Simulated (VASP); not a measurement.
# YSb (I4/mmm) in VASP: single point with r2SCAN

Aim: the single point of YSb with r2SCAN.

All numbers are computed with VASP 6.6.1; they aren't measurements. Logs are shortened: lines on timing, memory, paths and dates and some standing lists are left out, and cuts for length are marked.

## Step 1: The cell of the first run

The structure is tetragonal, space group I4/mmm (No. 139). The conventional cell has a = 4.596 Å, b = 4.596 Å, c = 5.880 Å, α = 90.00°, β = 90.00°, γ = 90.00°. Y (site symmetry 4/mmm) has 6 Sb at 2.94 to 3.25 Å within 3.9 Å. Sb (site symmetry 4/mmm) has 6 Y at 2.94 to 3.25 Å within 3.9 Å.

## Step 2: Single point, r2SCAN (strain +0.050 along x and y, -0.050 along z)

POSCAR reads:

```
YSb
1.0
    0.0000000000      3.2497500000      2.9402500000
    3.2497500000      0.0000000000      2.9402500000
    3.2497500000      3.2497500000      0.0000000000
Y Sb
1 1
Direct
    0.5000000000      0.5000000000      0.5000000000
    0.0000000000      0.0000000000      0.0000000000
```

INCAR.step1 reads:

```
PREC = Accurate ; ENCUT = 520
ISMEAR = 0 ; SIGMA = 0.15
LREAL = False ; LASPH = True
NELM = 60 ; NBANDS = 15
GGA = PE ; ALGO = Normal
EDIFF = 1E-4 ; LWAVE = True
LCHARG = False
```

INCAR.step2 reads:

```
PREC = Accurate ; ENCUT = 520
EDIFF = 1E-6 ; ISMEAR = 0
SIGMA = 0.15 ; LREAL = False
LASPH = True ; NELM = 60
ALGO = Normal ; ISIF = 2
LWAVE = False ; LCHARG = False
METAGGA = R2SCAN ; LMIXTAU = True
NBANDS = 15 ; ISTART = 1
```

KPOINTS reads:

```
Automatic mesh
0
Gamma
  14 14 14
```

Potentials or basis: VASP PAW PBE potentials, release 64 (Y_sv, Sb).

On the command line:

```console
$ cat potpaw_PBE.64/Y_sv/POTCAR potpaw_PBE.64/Sb/POTCAR > POTCAR
$ cp INCAR.step1 INCAR
$ mpirun -np 1 vasp_std > vasp.out
$ cp INCAR.step2 INCAR
$ mpirun -np 1 vasp_std > vasp.out
```

OUTCAR:

```text
PREC = Accurate
   ENCUT = 520
   EDIFF = 1E-6
   ISMEAR = 0
   LREAL = False
   LASPH = True
   NELM = 60
   ISIF = 2
   METAGGA = R2SCAN
   ISTART = 1

 ion  position               nearest neighbor table
   1  0.500  0.500  0.500-   2 2.94   2 2.94   2 3.25   2 3.25   2 3.25   2 3.25
   2  0.000  0.000  0.000-   1 2.94   1 2.94   1 3.25   1 3.25   1 3.25   1 3.25

  LATTYP: Found a body centered tetragonal cell.
 ALAT       =     4.5958405243
 C/A-ratio  =     1.2795265564

  Lattice vectors:

 A1 = (   0.0000000000,  -3.2497500000,  -2.9402500000)
 A2 = (   0.0000000000,   3.2497500000,  -2.9402500000)
 A3 = (   3.2497500000,   0.0000000000,   2.9402500000)

Analysis of symmetry for initial positions (statically):
=====================================================================
 Subroutine PRICEL returns:
 Original cell was already a primitive cell.

 Routine SETGRP: Setting up the symmetry group for a
 body centered tetragonal supercell.

 Subroutine GETGRP returns: Found 16 space group operations
 (whereof 16 operations were pure point group operations)
 out of a pool of 16 trial point group operations.

The static configuration has the point symmetry D_4h.

Analysis of symmetry for dynamics (positions and initial velocities):
=====================================================================
 Subroutine PRICEL returns:
 Original cell was already a primitive cell.

 Routine SETGRP: Setting up the symmetry group for a
 body centered tetragonal supercell.

 Subroutine GETGRP returns: Found 16 space group operations
 (whereof 16 operations were pure point group operations)
 out of a pool of 16 trial point group operations.

The dynamic configuration has the point symmetry D_4h.

 Subroutine INISYM returns: Found 16 space group operations
 (whereof 16 operations are pure point group operations),
 and found     1 'primitive' translations

----------------------------------------------------------------------------------------

                                     Primitive cell

  volume of cell :      62.1032

  direct lattice vectors                    reciprocal lattice vectors
     0.000000000  3.249750000  2.940250000    -0.153857989  0.153857989  0.170053567
     3.249750000  0.000000000  2.940250000     0.153857989 -0.153857989  0.170053567
     3.249750000  3.249750000  0.000000000     0.153857989  0.153857989 -0.170053567

  length of vectors
     4.382458799  4.382458799  4.595840524     0.276157160  0.276157160  0.276157160

  position of ions in fractional coordinates (direct lattice)
     0.500000000  0.500000000  0.500000000
     0.000000000  0.000000000  0.000000000

  ion indices of the primitive-cell ions
[... 90 lines left out ...]
   ISMEAR =     0;   SIGMA  =   0.15  broadening in eV -4-tet -1-fermi 0-gaus
   EFERMI_NEDOS =   21; number of points for ismear=-14 and -15
   IALGO  =     38    algorithm
   IMIX   =      4    mixing-type and parameters
     AMIX     =   0.40;   BMIX     =  1.00
     AMIX_MAG =   1.60;   BMIX_MAG =  1.00
  volume/ion in A,a.u.               =      31.05       209.55
  Fermi-wavevector in a.u.,A,eV,Ry     =   1.041702  1.968531 14.764264  1.085143
  Thomas-Fermi vector in A             =   2.176334
   LORBIT       =      0    0 simple, 1 ext, 2 COOP (PROOUT), +10 PAW based schemes
   METAGGA = R2SCAN    functional components
   LHFCALC =     F    Hartree Fock is set to
   AEXX    =    0.0000 exact exchange contribution
   IVDW    =     0    specifies the selected vdW correction
   LEPSILON=     F    determine dielectric tensor
   LRPA    =     F    only Hartree local field effects (RPA)
 non-spin polarized calculation
 Gauss-broadening in eV      SIGMA  =   0.15
  energy-cutoff  :      520.00
  volume of cell :       62.10
 maximum number of plane-waves:      1695
 NGX is ok and might be reduce to    36
   NGX = 17   NGY = 17   NGZ = 17

 number of electron      16.0000000 magnetization

 Free energy of the ion-electron system (eV)
  ---------------------------------------------------
  ext. energy  EPLUGINS =         0.00000000
  ---------------------------------------------------
  free energy    TOTEN  =       -48.61261744 eV

  energy without entropy =      -48.61045019  energy(sigma->0) =      -48.61153382

 E-fermi :   4.8900     XC(G=0):  -9.9228

 val. band max:        4.8794657403   @ k =   0.0714   0.0000   0.0000
 cond. band min:       4.9583021126   @ k =   0.4286   0.3571   0.0000
 fundamental gap:      0.0788363724
 Fermi energy:         4.8900099592

 k-point     1 :       0.0000    0.0000    0.0000
  band No.  band energies     occupation
      1     -39.8449      2.00000
      2     -19.1468      2.00000
      3     -19.1468      2.00000
      4     -19.1148      2.00000
      5      -5.3664      2.00000
      6       5.2839      0.00020
      7       5.2839      0.00020
      8       5.4577      0.00000
      9       5.8877      0.00000
     10       5.8877      0.00000
     11       6.3344      0.00000
     12       6.4448      0.00000
     13       6.5478      0.00000
     14       9.4567      0.00000
[... 401 lines left out ...]
      2     -19.1780      2.00000
      3     -19.1603      2.00000
      4     -19.1326      2.00000
      5      -4.5738      2.00000
      6       2.0777      2.00000
      7       3.4409      2.00000
      8       3.6162      2.00000
      9       6.0321      0.00000
     10       6.9961      0.00000
     11       7.5600      0.00000
     12       8.5755      0.00000
     13       8.8890      0.00000
     14      11.8606      0.00000
     15      13.0547      0.00000

 [... further k-points ...]

------------------------ aborting loop because EDIFF is reached ----------------------------------------

  FORCE on cell =-STRESS in cart. coord.  units (eV):
  Direction    XX          YY          ZZ          XY          YZ          ZX
  --------------------------------------------------------------------------------------
  -------------------------------------------------------------------------------------
  Total       -2.0101569     -2.0101569      3.3490999      0.0000000     -0.0000000     -0.0000000
  in kB      -51.8592682    -51.8592682     86.4021445      0.0000000     -0.0000000     -0.0000000
  external PRESSURE =      -5.7721306 kB  Pullay stress =       0.0000000 kB

 VOLUME and BASIS-vectors are now :
 -----------------------------------------------------------------------------
  energy-cutoff  :      520.00
  volume of cell :       62.10
      direct lattice vectors                 reciprocal lattice vectors
     0.000000000  3.249750000  2.940250000    -0.153857989  0.153857989  0.170053567
     3.249750000  0.000000000  2.940250000     0.153857989 -0.153857989  0.170053567
     3.249750000  3.249750000  0.000000000     0.153857989  0.153857989 -0.170053567

 POSITION                                       TOTAL-FORCE (eV/Angst)
 -----------------------------------------------------------------------------------
      3.24975      3.24975      2.94025         0.000000     -0.000000      0.000000
      0.00000      0.00000      0.00000        -0.000000      0.000000      0.000000
 -----------------------------------------------------------------------------------
    total drift:                                0.000000      0.000000      0.000000

  FREE ENERGIE OF THE ION-ELECTRON SYSTEM (eV)
  ---------------------------------------------------
  free  energy   TOTEN  =       -48.6126174418 eV

  energy  without entropy=      -48.6104501936  energy(sigma->0) =      -48.61153382
```

OUTCAR.step1:

```text
PREC = Accurate
   ENCUT = 520
   ISMEAR = 0
   LREAL = False
   LASPH = True
[... 655 lines left out ...]
      3.24975      3.24975      2.94025        -0.000000     -0.000000      0.000000
      0.00000      0.00000      0.00000         0.000000      0.000000     -0.000000
 -----------------------------------------------------------------------------------
    total drift:                                0.000000      0.000000      0.000000

  FREE ENERGIE OF THE ION-ELECTRON SYSTEM (eV)
  ---------------------------------------------------
  free  energy   TOTEN  =       -12.7441492657 eV

  energy  without entropy=      -12.7407402525  energy(sigma->0) =      -12.74244476
```

Wall time 11 min (1 thread of Intel Xeon Platinum 8559C (Emerald Rapids), shared host); peak memory 0.43 GiB.

What came out:

* Free energy: -48.6126 eV
* Pressure: -0.6 GPa
* Band gap on the k mesh: zero (bands 8 and 9 overlap by 0.85 eV)

Levels at points of the mesh, in eV from the Fermi level:
```tsv
k point	band 5	band 6	band 7	band 8	band 9	band 10	band 11	band 12
(0.00, 0.00, 0.00)	-10.26	0.39	0.39	0.57	1.00	1.00	1.44	1.55
(0.50, 0.00, 0.00)	-8.82	-4.34	-2.04	-2.00	2.85	3.13	3.32	3.44
(0.50, 0.50, 0.00)	-9.01	-2.80	-1.40	-1.40	-0.28	2.61	2.95	3.54
(0.50, 0.00, 0.50)	-9.20	-3.29	-0.90	-0.74	-0.27	2.20	3.18	3.41
```

Caveat: the cell differs from its parent crystal (strain +0.050 along x and y, -0.050 along z); the stress differs along the axes, from -5 to 9 GPa; the PAW data sets were made with another functional, which shifts forces and pressure a little; spin-orbit coupling is left out, which moves the levels of the heavy elements.

The gap in the log of VASP goes by the Fermi energy; the results here count the filled bands.